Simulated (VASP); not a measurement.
# KCoF3 (Pm-3m) in VASP: single point with r2SCAN

Aim: the single point of KCoF3 with r2SCAN.

Everything below comes from runs of VASP 6.6.1. Logs are shortened: lines on timing, memory, paths and dates and some standing lists are left out, and cuts for length are marked.

## Step 1: The cell of the first run

The structure is cubic, space group Pm-3m (No. 221). Conventional cell: a = 4.048 Å, b = 4.048 Å, c = 4.048 Å, α = 90.00°, β = 90.00°, γ = 90.00°. Within 3.8 Å of K (site symmetry m-3m) lie 12 F at 2.86 Å and 8 Co at 3.51 Å. Within 2.7 Å of F (site symmetry 4/mmm) lie 2 Co at 2.02 Å. Within 2.7 Å of Co (site symmetry m-3m) lie 6 F at 2.02 Å.

## Step 2: Single point, r2SCAN

Input file POSCAR:

```
KCoF3
1.0
    4.0480750000      0.0000000000      0.0000000000
    0.0000000000      4.0480750000      0.0000000000
    0.0000000000      0.0000000000      4.0480750000
K F Co
1 3 1
Direct
    0.0000000000      0.0000000000      0.0000000000
    0.0000000000      0.5000000000      0.5000000000
    0.5000000000      0.0000000000      0.5000000000
    0.5000000000      0.5000000000      0.0000000000
    0.5000000000      0.5000000000      0.5000000000
```

Input file INCAR.step1:

```
SYSTEM = KCoF3
PREC     = Accurate       ! precision mode
ENCUT    = 660            ! plane-wave cutoff, eV
ISMEAR   = 1              ! smearing method
SIGMA    = 0.0418         ! smearing width, eV
LREAL    = .FALSE.        ! projectors in reciprocal space
LASPH    = .TRUE.         ! aspherical terms in the spheres
NELM     = 120            ! most SCF steps
NBANDS   = 28             ! bands
GGA      = PE             ! functional
ALGO     = Normal         ! electronic algorithm
EDIFF    = 1E-5           ! SCF threshold, eV
LWAVE    = .TRUE.         ! write WAVECAR
LCHARG   = .FALSE.        ! write CHGCAR
GGA_COMPAT= .FALSE.
```

Input file INCAR.step2:

```
SYSTEM = KCoF3
PREC     = Accurate       ! precision mode
ENCUT    = 660            ! plane-wave cutoff, eV
EDIFF    = 1E-6           ! SCF threshold, eV
ISMEAR   = 1              ! smearing method
SIGMA    = 0.0418         ! smearing width, eV
LREAL    = .FALSE.        ! projectors in reciprocal space
LASPH    = .TRUE.         ! aspherical terms in the spheres
NELM     = 120            ! most SCF steps
ALGO     = Normal         ! electronic algorithm
ISIF     = 2              ! what is computed and relaxed
LWAVE    = .FALSE.        ! write WAVECAR
LCHARG   = .FALSE.        ! write CHGCAR
METAGGA  = R2SCAN         ! meta-GGA
LMIXTAU  = .TRUE.       
NBANDS   = 28             ! bands
ISTART   = 1            
GGA_COMPAT= .FALSE.
```

Input file KPOINTS:

```
Automatic mesh
0
G
  6 6 6
  0 0 0
```

Potentials or basis: VASP PAW PBE potentials, release 64 (K_sv, F, Co).

Started as:

```bash
$ cat potpaw_PBE.64/K_sv/POTCAR potpaw_PBE.64/F/POTCAR potpaw_PBE.64/Co/POTCAR > POTCAR
$ cp INCAR.step1 INCAR
$ mpirun -np 1 vasp_std > vasp.out
$ cp INCAR.step2 INCAR
$ mpirun -np 1 vasp_std > vasp.out
```

OUTCAR:

```text
SYSTEM = KCoF3
   PREC = Accurate
   ENCUT = 660
   EDIFF = 1E-6
   ISMEAR = 1
   LREAL = .FALSE.
   LASPH = .TRUE.
   NELM = 120
   ISIF = 2
   METAGGA = R2SCAN
   ISTART = 1

 ion  position               nearest neighbor table
   1  0.000  0.000  0.000-
   2  0.000  0.500  0.500-   5 2.02   5 2.02
   3  0.500  0.000  0.500-   5 2.02   5 2.02
   4  0.500  0.500  0.000-   5 2.02   5 2.02
   5  0.500  0.500  0.500-   2 2.02   3 2.02   4 2.02   4 2.02   3 2.02   2 2.02

  LATTYP: Found a simple cubic cell.
 ALAT       =     4.0480750000

  Lattice vectors:

 A1 = (   4.0480750000,   0.0000000000,   0.0000000000)
 A2 = (   0.0000000000,   4.0480750000,   0.0000000000)
 A3 = (   0.0000000000,   0.0000000000,   4.0480750000)

Analysis of symmetry for initial positions (statically):
=====================================================================
 Subroutine PRICEL returns:
 Original cell was already a primitive cell.

 Routine SETGRP: Setting up the symmetry group for a
 simple cubic supercell.

 Subroutine GETGRP returns: Found 48 space group operations
 (whereof 48 operations were pure point group operations)
 out of a pool of 48 trial point group operations.

The static configuration has the point symmetry O_h .

Analysis of symmetry for dynamics (positions and initial velocities):
=====================================================================
 Subroutine PRICEL returns:
 Original cell was already a primitive cell.

 Routine SETGRP: Setting up the symmetry group for a
 simple cubic supercell.

 Subroutine GETGRP returns: Found 48 space group operations
 (whereof 48 operations were pure point group operations)
 out of a pool of 48 trial point group operations.

The dynamic configuration has the point symmetry O_h .

 Subroutine INISYM returns: Found 48 space group operations
 (whereof 48 operations are pure point group operations),
 and found     1 'primitive' translations

----------------------------------------------------------------------------------------

                                     Primitive cell

  volume of cell :      66.3354

  direct lattice vectors                    reciprocal lattice vectors
     4.048075000  0.000000000  0.000000000     0.247030996  0.000000000  0.000000000
     0.000000000  4.048075000  0.000000000     0.000000000  0.247030996  0.000000000
     0.000000000  0.000000000  4.048075000     0.000000000  0.000000000  0.247030996

  length of vectors
     4.048075000  4.048075000  4.048075000     0.247030996  0.247030996  0.247030996

  position of ions in fractional coordinates (direct lattice)
     0.000000000  0.000000000  0.000000000
     0.000000000  0.500000000  0.500000000
     0.500000000  0.000000000  0.500000000
     0.500000000  0.500000000  0.000000000
     0.500000000  0.500000000  0.500000000

  ion indices of the primitive-cell ions
   primitive index   ion index
                 1           1
                 2           2
                 3           3
                 4           4
                 5           5

----------------------------------------------------------------------------------------

 KPOINTS: Automatic mesh

Automatic generation of k-mesh.
 Grid dimensions read from file:
 generate k-points for:    6    6    6

 Generating k-lattice:

  Cartesian coordinates                     Fractional coordinates (reciprocal lattice)
     0.041171833  0.000000000  0.000000000     0.166666667  0.000000000  0.000000000
     0.000000000  0.041171833  0.000000000     0.000000000  0.166666667  0.000000000
     0.000000000  0.000000000  0.041171833     0.000000000  0.000000000  0.166666667

  Length of vectors
     0.041171833  0.041171833  0.041171833

  Shift w.r.t. Gamma in fractional coordinates (k-lattice)
     0.000000000  0.000000000  0.000000000

 Subroutine IBZKPT returns following result:
 ===========================================

 Found     20 irreducible k-points:

 Following reciprocal coordinates:
            Coordinates               Weight
  0.000000  0.000000  0.000000      1.000000
  0.166667  0.000000  0.000000      6.000000
  0.333333  0.000000  0.000000      6.000000
  0.500000  0.000000  0.000000      3.000000
  0.166667  0.166667  0.000000     12.000000
  0.333333  0.166667  0.000000     24.000000
[... 12 lines left out ...]
  0.500000  0.500000  0.333333      6.000000
  0.500000  0.500000  0.500000      1.000000
   k-points           NKPTS =     20   k-points in BZ     NKDIM =     20   number of bands    NBANDS=     28
   number of dos      NEDOS =    301   number of ions     NIONS =      5
   total plane-waves  NPLWV =  46656
   dimension x,y,z NGX =    36 NGY =   36 NGZ =   36
   dimension x,y,z NGXF=    72 NGYF=   72 NGZF=   72
   ions per type =               1   3   1
   NGX,Y,Z   is equivalent  to a cutoff of  14.78, 14.78, 14.78 a.u.
   NGXF,Y,Z  is equivalent  to a cutoff of  29.57, 29.57, 29.57 a.u.
 SYSTEM =  KCoF3
   PREC   = accura    normal or accurate (medium, high low for compatibility)
   ISTART =      1    job   : 0-new  1-cont  2-samecut
   ICHARG =      0    charge: 1-file 2-atom 10-const
   ISPIN  =      1    spin polarized calculation?
   LNONCOLLINEAR =      F non collinear calculations
   LSORBIT =      F    spin-orbit coupling
   LASPH  =      T    aspherical Exc in radial PAW
   ENCUT  =  660.0 eV  48.51 Ry    6.96 a.u.   8.48  8.48  8.48*2*pi/ulx,y,z
   NELM   =    120;   NELMIN=  2; NELMDL=  0     # of ELM steps
   EDIFF  = 0.1E-05   stopping-criterion for ELM
   LREAL  =      F    real-space projection
   EDIFFG = 0.1E-04   stopping-criterion for IOM
   NSW    =      0    number of steps for IOM
   IBRION =     -1    ionic relax: 0-MD 1-quasi-New 2-CG
   NFREE  =      0    steps in history (QN), initial steepest desc. (CG)
   ISIF   =      2    stress and relaxation
   ISYM   =      2    0-nonsym 1-usesym 2-fastsym
   POTIM  = 0.5000    time-step for ionic-motion
   TEBEG  =    0.0;   TEEND  =   0.0 temperature during run
   PSTRESS=    0.0 pullay stress
   NELECT =      39.0000    total number of electrons
   NUPDOWN=      -1.0000    fix difference up-down
   EMIN   =  10.00;   EMAX   =-10.00  energy-range for DOS
   EFERMI =   0.00;   METHOD = LEGACY
   ISMEAR =     1;   SIGMA  =   0.04  broadening in eV -4-tet -1-fermi 0-gaus
   EFERMI_NEDOS =   21; number of points for ismear=-14 and -15
   IALGO  =     38    algorithm
   IMIX   =      4    mixing-type and parameters
     AMIX     =   0.40;   BMIX     =  1.00
     AMIX_MAG =   1.60;   BMIX_MAG =  1.00
  volume/ion in A,a.u.               =      13.27        89.53
  Fermi-wavevector in a.u.,A,eV,Ry     =   1.371454  2.591672 25.590997  1.880885
  Thomas-Fermi vector in A             =   2.497149
   LORBIT       =      0    0 simple, 1 ext, 2 COOP (PROOUT), +10 PAW based schemes
   METAGGA = R2SCAN    functional components
   LHFCALC =     F    Hartree Fock is set to
   AEXX    =    0.0000 exact exchange contribution
   IVDW    =     0    specifies the selected vdW correction
   LEPSILON=     F    determine dielectric tensor
   LRPA    =     F    only Hartree local field effects (RPA)
 non-spin polarized calculation
 Methfessel and Paxton  Order N= 1 SIGMA  =   0.04
  energy-cutoff  :      660.00
  volume of cell :       66.34
 maximum number of plane-waves:      2572
 NGX is ok and might be reduce to    36
   NGX = 17   NGY = 17   NGZ = 17

 number of electron      38.9999979 magnetization

 Free energy of the ion-electron system (eV)
  ---------------------------------------------------
  ext. energy  EPLUGINS =         0.00000000
  ---------------------------------------------------
  free energy    TOTEN  =       -40.05521101 eV

  energy without entropy =      -40.05361756  energy(sigma->0) =      -40.05467986

 E-fermi :   2.6977     XC(G=0): -10.4723

 val. band max:        2.6162449143   @ k =   0.5000   0.5000   0.0000
 cond. band min:       2.7124899682   @ k =   0.5000   0.1667   0.1667
 fundamental gap:      0.0962450539
 Fermi energy:         2.6977311506

 k-point     1 :       0.0000    0.0000    0.0000
  band No.  band energies     occupation
      1     -28.3626      2.00000
      2     -23.1543      2.00000
      3     -22.6273      2.00000
      4     -22.6273      2.00000
      5     -11.0813      2.00000
      6     -11.0813      2.00000
[... 20 lines left out ...]
     27      11.7710      0.00000
     28      12.1117      0.00000

 k-point     2 :       0.1667    0.0000    0.0000
  band No.  band energies     occupation
      1     -28.3569      2.00000
      2     -23.1259      2.00000
      3     -22.6485      2.00000
      4     -22.6257      2.00000
      5     -11.0816      2.00000
      6     -11.0705      2.00000
[... 20 lines left out ...]
     27      11.8148      0.00000
     28      12.1658      0.00000

 k-point     3 :       0.3333    0.0000    0.0000
  band No.  band energies     occupation
      1     -28.3456      2.00000
      2     -23.0617      2.00000
      3     -22.6984      2.00000
      4     -22.6227      2.00000
      5     -11.0819      2.00000
      6     -11.0486      2.00000
[... 20 lines left out ...]
     27      11.9077      0.00000
     28      12.4538      0.00000

 k-point     4 :       0.5000    0.0000    0.0000
  band No.  band energies     occupation
      1     -28.3398      2.00000
      2     -23.0230      2.00000
      3     -22.7297      2.00000
      4     -22.6212      2.00000
      5     -11.0820      2.00000
      6     -11.0376      2.00000
[... 454 lines left out ...]
     27      13.2713      0.00000
     28      13.2824      0.00000

 k-point    19 :       0.5000    0.5000    0.3333
  band No.  band energies     occupation
      1     -28.3160      2.00000
      2     -22.7517      2.00000
      3     -22.7341      2.00000
      4     -22.7341      2.00000
      5     -11.2178      2.00000
      6     -11.2178      2.00000
[... 20 lines left out ...]
     27      13.2253      0.00000
     28      13.2302      0.00000

 k-point    20 :       0.5000    0.5000    0.5000
  band No.  band energies     occupation
      1     -28.3133      2.00000
      2     -22.7306      2.00000
      3     -22.7306      2.00000
      4     -22.7306      2.00000
      5     -11.2400      2.00000
      6     -11.2400      2.00000
[... 20 lines left out ...]
     27      13.1456      0.00000
     28      13.1456      0.00000

------------------------ aborting loop because EDIFF is reached ----------------------------------------

  FORCE on cell =-STRESS in cart. coord.  units (eV):
  Direction    XX          YY          ZZ          XY          YZ          ZX
  --------------------------------------------------------------------------------------
  -------------------------------------------------------------------------------------
  Total       -2.7482704     -2.7482704     -2.7482704      0.0000000      0.0000000     -0.0000000
  in kB      -66.3780354    -66.3780354    -66.3780354      0.0000000      0.0000000     -0.0000000
  external PRESSURE =     -66.3780354 kB  Pullay stress =       0.0000000 kB

 VOLUME and BASIS-vectors are now :
 -----------------------------------------------------------------------------
  energy-cutoff  :      660.00
  volume of cell :       66.34
      direct lattice vectors                 reciprocal lattice vectors
     4.048075000  0.000000000  0.000000000     0.247030996  0.000000000  0.000000000
     0.000000000  4.048075000  0.000000000     0.000000000  0.247030996  0.000000000
     0.000000000  0.000000000  4.048075000     0.000000000  0.000000000  0.247030996

 POSITION                                       TOTAL-FORCE (eV/Angst)
 -----------------------------------------------------------------------------------
      0.00000      0.00000      0.00000         0.000000      0.000000      0.000000
      0.00000      2.02404      2.02404         0.000000      0.000000      0.000000
      2.02404      0.00000      2.02404         0.000000      0.000000      0.000000
      2.02404      2.02404      0.00000         0.000000      0.000000      0.000000
      2.02404      2.02404      2.02404         0.000000      0.000000      0.000000
 -----------------------------------------------------------------------------------
    total drift:                                0.000000      0.000000      0.000000

  FREE ENERGIE OF THE ION-ELECTRON SYSTEM (eV)
  ---------------------------------------------------
  free  energy   TOTEN  =       -40.0552110126 eV

  energy  without entropy=      -40.0536175643  energy(sigma->0) =      -40.05467986
```

Run time: 2.9 min. Hardware: 1 thread of Intel Xeon (Emerald Rapids), shared host; peak memory 0.24 GiB.

Results:

```
Free energy            : -40.0552 eV
Pressure               : -6.6 GPa
Band gap on the k mesh : zero (an odd number of electrons rules out a gap without spin polarisation)
```

Levels at points of the mesh, in eV from the Fermi level:
```
           k point  band 16  band 17  band 18  band 19  band 20  band 21  band 22  band 23
(0.00, 0.00, 0.00)    -5.03    -1.80    -1.80    -1.80    -0.43    -0.43     3.08     6.43
(0.50, 0.00, 0.00)    -5.20    -1.78    -1.29    -1.29    -0.43     0.44     6.24     6.25
(0.50, 0.50, 0.00)    -4.71    -1.29    -1.29    -1.02    -0.08     1.42     7.01     7.93
(0.50, 0.50, 0.50)    -4.69    -1.01    -1.01    -1.01     1.42     1.42     6.73     6.73
```

Caveat: the cell stands under tension; the PAW data sets were made with another functional, which shifts forces and pressure a little; an odd number of electrons without spin polarisation forces a metal; a magnetic or distorted state may lie lower; the run has no spin polarisation; semilocal functionals often make such compounds metallic where correlation or magnetic order opens a gap, which also shifts bond lengths. Spin polarisation is off, so any magnetic state and its effect on volume and gap are missing.

The gap in the log of VASP goes by the Fermi energy; the results here count the filled bands.